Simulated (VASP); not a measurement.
# CaZn2Sb2 (P-3m1) in VASP: further runs, part 2 of 3

VASP 6.6.1. Earlier steps stand in the parts before.

## Step 3: Relaxation of cell and atoms, PBEsol

This run uses another cell than the first one, of 25.50 Å³/atom.

File INCAR:

```
SYSTEM = CaZn2Sb2
PREC = Accurate ; ENCUT = 600
EDIFF = 1E-6 ; ISMEAR = 1
SIGMA = 0.2 ; LREAL = .FALSE.
LASPH = .TRUE. ; NELM = 100
ALGO = Normal ; ISIF = 3
LWAVE = .FALSE. ; LCHARG = .FALSE.
GGA = PS ; IBRION = 2
NSW = 100 ; EDIFFG = -0.002
```

File KPOINTS:

```
regular mesh
0
G
  9 9 6
  0 0 0
```

File POSCAR:

```
CaZn2Sb2
1.0
    4.4410000000      0.0000000000      0.0000000000
   -2.2205000000      3.8460188182      0.0000000000
    0.0000000000      0.0000000000      7.4640000000
Ca Zn Sb
1 2 2
Direct
    0.0000000000      0.0000000000      0.0000000000
    0.3333333333      0.6666666667      0.6307000000
    0.6666666667      0.3333333333      0.3693000000
    0.3333333333      0.6666666667      0.2571000000
    0.6666666667      0.3333333333      0.7429000000
```

Potentials or basis: VASP PAW PBE potentials, release 64 (Ca_sv, Zn, Sb).

On the command line:

```
$ cat potpaw_PBE.64/Ca_sv/POTCAR potpaw_PBE.64/Zn/POTCAR potpaw_PBE.64/Sb/POTCAR > POTCAR
$ mpirun -np 1 vasp_std > vasp.out
```

OUTCAR:

```text
SYSTEM = CaZn2Sb2
   PREC = Accurate
   ENCUT = 600
   EDIFF = 1E-6
   ISMEAR = 1
   LREAL = .FALSE.
   LASPH = .TRUE.
   NELM = 100
   ISIF = 3
   GGA = PS
   IBRION = 2
   NSW = 100
   EDIFFG = -0.002

 ion  position               nearest neighbor table
   1  0.000  0.000  0.000-   4 3.20   5 3.20   4 3.20   5 3.20   5 3.20   4 3.20
   2  0.333  0.667  0.631-   5 2.70   5 2.70   5 2.70   4 2.79
   3  0.667  0.333  0.369-   4 2.70   4 2.70   4 2.70   5 2.79
   4  0.333  0.667  0.257-   3 2.70   3 2.70   3 2.70   2 2.79   1 3.20   1 3.20   1 3.20
   5  0.667  0.333  0.743-   2 2.70   2 2.70   2 2.70   3 2.79   1 3.20   1 3.20   1 3.20

  LATTYP: Found a hexagonal cell.
 ALAT       =     4.4410000000
 C/A-ratio  =     1.6807025445

  Lattice vectors:

 A1 = (   4.4410000000,   0.0000000000,   0.0000000000)
 A2 = (  -2.2205000000,   3.8460188182,   0.0000000000)
 A3 = (   0.0000000000,   0.0000000000,   7.4640000000)

Analysis of symmetry for initial positions (statically):
=====================================================================
 Subroutine PRICEL returns:
 Original cell was already a primitive cell.

 Routine SETGRP: Setting up the symmetry group for a
 hexagonal supercell.

 Subroutine GETGRP returns: Found 12 space group operations
 (whereof 12 operations were pure point group operations)
 out of a pool of 24 trial point group operations.

The static configuration has the point symmetry D_3d.

Analysis of symmetry for dynamics (positions and initial velocities):
=====================================================================
 Subroutine PRICEL returns:
 Original cell was already a primitive cell.

 Routine SETGRP: Setting up the symmetry group for a
 hexagonal supercell.

 Subroutine GETGRP returns: Found 12 space group operations
 (whereof 12 operations were pure point group operations)
 out of a pool of 24 trial point group operations.

The dynamic configuration has the point symmetry D_3d.

 Subroutine INISYM returns: Found 12 space group operations
 (whereof 12 operations are pure point group operations),
 and found     1 'primitive' translations

----------------------------------------------------------------------------------------

                                     Primitive cell

  volume of cell :     127.4864

  direct lattice vectors                    reciprocal lattice vectors
     4.441000000  0.000000000  0.000000000     0.225174510  0.130004564  0.000000000
    -2.220500000  3.846018818  0.000000000     0.000000000  0.260009128  0.000000000
     0.000000000  0.000000000  7.464000000     0.000000000  0.000000000  0.133976420

  length of vectors
     4.441000000  4.441000000  7.464000000     0.260009128  0.260009128  0.133976420

  position of ions in fractional coordinates (direct lattice)
     0.000000000  0.000000000  0.000000000
     0.333333333  0.666666667  0.630700000
     0.666666667  0.333333333  0.369300000
     0.333333333  0.666666667  0.257100000
     0.666666667  0.333333333  0.742900000

  ion indices of the primitive-cell ions
   primitive index   ion index
                 1           1
                 2           2
                 3           3
                 4           4
                 5           5
[... 57 lines left out ...]
   dimension x,y,z NGX =    36 NGY =   36 NGZ =   60
   dimension x,y,z NGXF=    72 NGYF=   72 NGZF=  120
   ions per type =               1   2   2
   NGX,Y,Z   is equivalent  to a cutoff of  13.48, 13.48, 13.36 a.u.
   NGXF,Y,Z  is equivalent  to a cutoff of  26.95, 26.95, 26.73 a.u.
 SYSTEM =  CaZn2Sb2
   PREC   = accura    normal or accurate (medium, high low for compatibility)
   ISTART =      0    job   : 0-new  1-cont  2-samecut
   ICHARG =      2    charge: 1-file 2-atom 10-const
   ISPIN  =      1    spin polarized calculation?
   LNONCOLLINEAR =      F non collinear calculations
   LSORBIT =      F    spin-orbit coupling
   LASPH  =      T    aspherical Exc in radial PAW
   ENCUT  =  600.0 eV  44.10 Ry    6.64 a.u.   8.87  8.87 14.91*2*pi/ulx,y,z
   NELM   =    100;   NELMIN=  2; NELMDL= -5     # of ELM steps
   EDIFF  = 0.1E-05   stopping-criterion for ELM
   LREAL  =      F    real-space projection
   EDIFFG = -.2E-02   stopping-criterion for IOM
   NSW    =    100    number of steps for IOM
   IBRION =      2    ionic relax: 0-MD 1-quasi-New 2-CG
   NFREE  =      1    steps in history (QN), initial steepest desc. (CG)
   ISIF   =      3    stress and relaxation
   ISYM   =      2    0-nonsym 1-usesym 2-fastsym
   POTIM  = 0.5000    time-step for ionic-motion
   TEBEG  =    0.0;   TEEND  =   0.0 temperature during run
   PSTRESS=    0.0 pullay stress
   NELECT =      44.0000    total number of electrons
   NUPDOWN=      -1.0000    fix difference up-down
   EMIN   =  10.00;   EMAX   =-10.00  energy-range for DOS
   EFERMI =   0.00;   METHOD = LEGACY
   ISMEAR =     1;   SIGMA  =   0.20  broadening in eV -4-tet -1-fermi 0-gaus
   EFERMI_NEDOS =   21; number of points for ismear=-14 and -15
   IALGO  =     38    algorithm
   IMIX   =      4    mixing-type and parameters
     AMIX     =   0.40;   BMIX     =  1.00
     AMIX_MAG =   1.60;   BMIX_MAG =  1.00
  volume/ion in A,a.u.               =      25.50       172.06
  Fermi-wavevector in a.u.,A,eV,Ry     =   1.148342  2.170051 17.941847  1.318689
  Thomas-Fermi vector in A             =   2.285017
   LORBIT       =      0    0 simple, 1 ext, 2 COOP (PROOUT), +10 PAW based schemes
   GGA     = PS    functional components
   LHFCALC =     F    Hartree Fock is set to
   AEXX    =    0.0000 exact exchange contribution
   IVDW    =     0    specifies the selected vdW correction
   LEPSILON=     F    determine dielectric tensor
   LRPA    =     F    only Hartree local field effects (RPA)
 conjugate gradient relaxation of ions
 non-spin polarized calculation
 Methfessel and Paxton  Order N= 1 SIGMA  =   0.20
  energy-cutoff  :      600.00
  volume of cell :      127.49
 maximum number of plane-waves:      4299
   NGX = 17   NGY = 17   NGZ = 29

--------------------------------------- Ionic step        1  -------------------------------------------

 number of electron      43.9999974 magnetization

 Free energy of the ion-electron system (eV)
  ---------------------------------------------------
  ext. energy  EPLUGINS =         0.00000000
  ---------------------------------------------------
  free energy    TOTEN  =       -16.58187198 eV

  energy without entropy =      -16.58275764  energy(sigma->0) =      -16.58216720

------------------------ aborting loop because EDIFF is reached ----------------------------------------

  FORCE on cell =-STRESS in cart. coord.  units (eV):
  Direction    XX          YY          ZZ          XY          YZ          ZX
  --------------------------------------------------------------------------------------
  -------------------------------------------------------------------------------------
  Total       -0.8746205     -0.8746205     -1.2311515     -0.0000000      0.0000000      0.0000000
  in kB      -10.9917388    -10.9917388    -15.4724204     -0.0000000      0.0000000      0.0000000
  external PRESSURE =     -12.4852994 kB  Pullay stress =       0.0000000 kB
[... 98 lines left out ...]
  FREE ENERGIE OF THE ION-ELECTRON SYSTEM (eV)
  ---------------------------------------------------
  free  energy   TOTEN  =       -16.5949059283 eV

  energy  without entropy=      -16.5956556304  energy(sigma->0) =      -16.59515583

 E-fermi :   4.7852     XC(G=0):  -9.7765

 val. band max:        4.7787009137   @ k =   0.0000   0.0000   0.5000
 cond. band min:       4.9259707908   @ k =   0.0000   0.0000   0.0000
 fundamental gap:      0.1472698771
 Fermi energy:         4.7852115631

 k-point     1 :       0.0000    0.0000    0.0000
  band No.  band energies     occupation
      1     -36.5434      2.00000
      2     -17.6875      2.00000
      3     -17.6314      2.00000
      4     -17.6314      2.00000
      5      -6.3364      2.00000
      6      -5.1347      2.00000
[... 685 lines left out ...]
     25       7.0379     -0.00000
     26       7.5290     -0.00000

 [... further k-points ...]

[... ionic steps 4 to 13 ...]

--------------------------------------- Ionic step       14  -------------------------------------------

 number of electron      43.9999975 magnetization

------------------------ aborting loop because EDIFF is reached ----------------------------------------
[... 73 lines left out ...]
--------------------------------------- Ionic step       16  -------------------------------------------

 number of electron      43.9999975 magnetization

 Free energy of the ion-electron system (eV)
  ---------------------------------------------------
  ext. energy  EPLUGINS =         0.00000000
  ---------------------------------------------------
  free energy    TOTEN  =       -16.59611010 eV

  energy without entropy =      -16.59685547  energy(sigma->0) =      -16.59635856

 E-fermi :   4.7741     XC(G=0):  -9.7726

 val. band max:        4.7627757979   @ k =   0.0000   0.0000   0.5000
 cond. band min:       4.9147810569   @ k =   0.0000   0.0000   0.0000
 fundamental gap:      0.1520052590
 Fermi energy:         4.7740745892

 k-point     1 :       0.0000    0.0000    0.0000
  band No.  band energies     occupation
      1     -36.5540      2.00000
      2     -17.6978      2.00000
      3     -17.6416      2.00000
      4     -17.6416      2.00000
      5      -6.3392      2.00000
      6      -5.1393      2.00000
[... 719 lines left out ...]
  FREE ENERGIE OF THE ION-ELECTRON SYSTEM (eV)
  ---------------------------------------------------
  free  energy   TOTEN  =       -16.5961101038 eV

  energy  without entropy=      -16.5968554712  energy(sigma->0) =      -16.59635856

 reached required accuracy - stopping structural energy minimisation
```

CONTCAR:

```text
CaZn2Sb2
   1.00000000000000
     4.4192638321342859    0.0000000000000001    0.0000000000000000
    -2.2096319160671429    3.8271947446474686    0.0000000000000000
    -0.0000000000000000   -0.0000000000000000    7.3463340219453555
  Ca              Zn              Sb
     1     2     2
Direct
     0.0000000000000000    0.0000000000000000    0.0000000000000000
     0.3333333332999970    0.6666666667000030    0.6326510805044683
     0.6666666667000030    0.3333333332999970    0.3673489194955321
     0.3333333332999970    0.6666666667000030    0.2566021053499273
     0.6666666667000030    0.3333333332999970    0.7433978946500724

  0.00000000E+00  0.00000000E+00  0.00000000E+00
  0.00000000E+00  0.00000000E+00  0.00000000E+00
  0.00000000E+00  0.00000000E+00  0.00000000E+00
  0.00000000E+00  0.00000000E+00  0.00000000E+00
  0.00000000E+00  0.00000000E+00  0.00000000E+00
```

It took 12 min on 1 thread of Intel Xeon 6975P-C (Granite Rapids), shared host; peak memory 0.47 GiB.

What came out:

```
Free energy                           : -16.5961 eV
Relaxed volume                        : 24.85 Å³/atom
Relaxed cell                          : a = 4.419 Å, b = 4.419 Å, c = 7.346 Å, α = 90.00°, β = 90.00°, γ = 120.00°
Space group after relaxing (to 0.1 Å) : P-3m1 (No. 164)
Energy gained by relaxing             : 2.8 meV/atom
Ionic steps                           : 16
Pressure after relaxing               : 0.0 GPa
Band gap on the k mesh                : zero (bands 22 and 23 overlap by 0.18 eV)
```

Step by step:
| step | energy change (eV) | largest force (eV/Å) | pressure (GPa) | volume (Å³) |
| --- | --- | --- | --- | --- |
| 1 | 0.0000 | 0.0696 | -1.25 | 127.49 |
| 2 | -0.0126 | 0.0593 | 0.25 | 123.85 |
| 3 | -0.0130 | 0.0392 | 0.01 | 124.37 |
| 4 | -0.0135 | 0.0324 | 0.00 | 124.35 |
| 5 | -0.0138 | 0.0268 | 0.00 | 124.32 |
| 6 | -0.0139 | 0.0293 | -0.01 | 124.26 |
| 7 | -0.0140 | 0.0285 | 0.00 | 124.28 |
| 8 | -0.0141 | 0.0175 | 0.00 | 124.27 |
| 9 | -0.0141 | 0.0129 | -0.04 | 124.26 |
| 10 | -0.0142 | 0.0084 | 0.09 | 124.09 |
| 11 | -0.0142 | 0.0098 | 0.02 | 124.14 |
| 12 | -0.0142 | 0.0095 | 0.04 | 124.13 |
| 13 | -0.0142 | 0.0057 | 0.03 | 124.15 |
| 14 | -0.0142 | 0.0034 | 0.02 | 124.18 |
| 15 | -0.0142 | 0.0026 | -0.05 | 124.29 |
| 16 | -0.0142 | 0.0006 | 0.01 | 124.25 |

Final structure:
```yaml
crystal:
  lattice:
    - [4.41926, 0.00000, 0.00000]
    - [-2.20963, 3.82719, 0.00000]
    - [0.00000, 0.00000, 7.34633]
  atoms:
    - { symbol: Ca, position: [0.00000, 0.00000, 0.00000] }
    - { symbol: Zn, position: [0.33333, 0.66667, 0.63265] }
    - { symbol: Zn, position: [0.66667, 0.33333, 0.36735] }
    - { symbol: Sb, position: [0.33333, 0.66667, 0.25660] }
    - { symbol: Sb, position: [0.66667, 0.33333, 0.74340] }
```

Levels at points of the mesh, in eV from the Fermi level:
```
           k point  band 18  band 19  band 20  band 21  band 22  band 23  band 24  band 25  band 26
(0.00, 0.00, 0.00)    -1.37    -1.37    -0.16     0.14     0.14     0.16     1.36     1.75     2.06
(0.00, 0.00, 0.50)    -2.37    -0.82    -0.82    -0.78    -0.78    -0.01     1.52     2.06     2.06
```

Caveat: semilocal functionals underestimate gaps, and a narrow one can read as zero; the PAW data sets were made with another functional, which shifts forces and pressure a little; spin-orbit coupling is left out, which moves the levels of the heavy elements.

[end of part 2 of 3]

The gap in the log of VASP goes by the Fermi energy; the results here count the filled bands.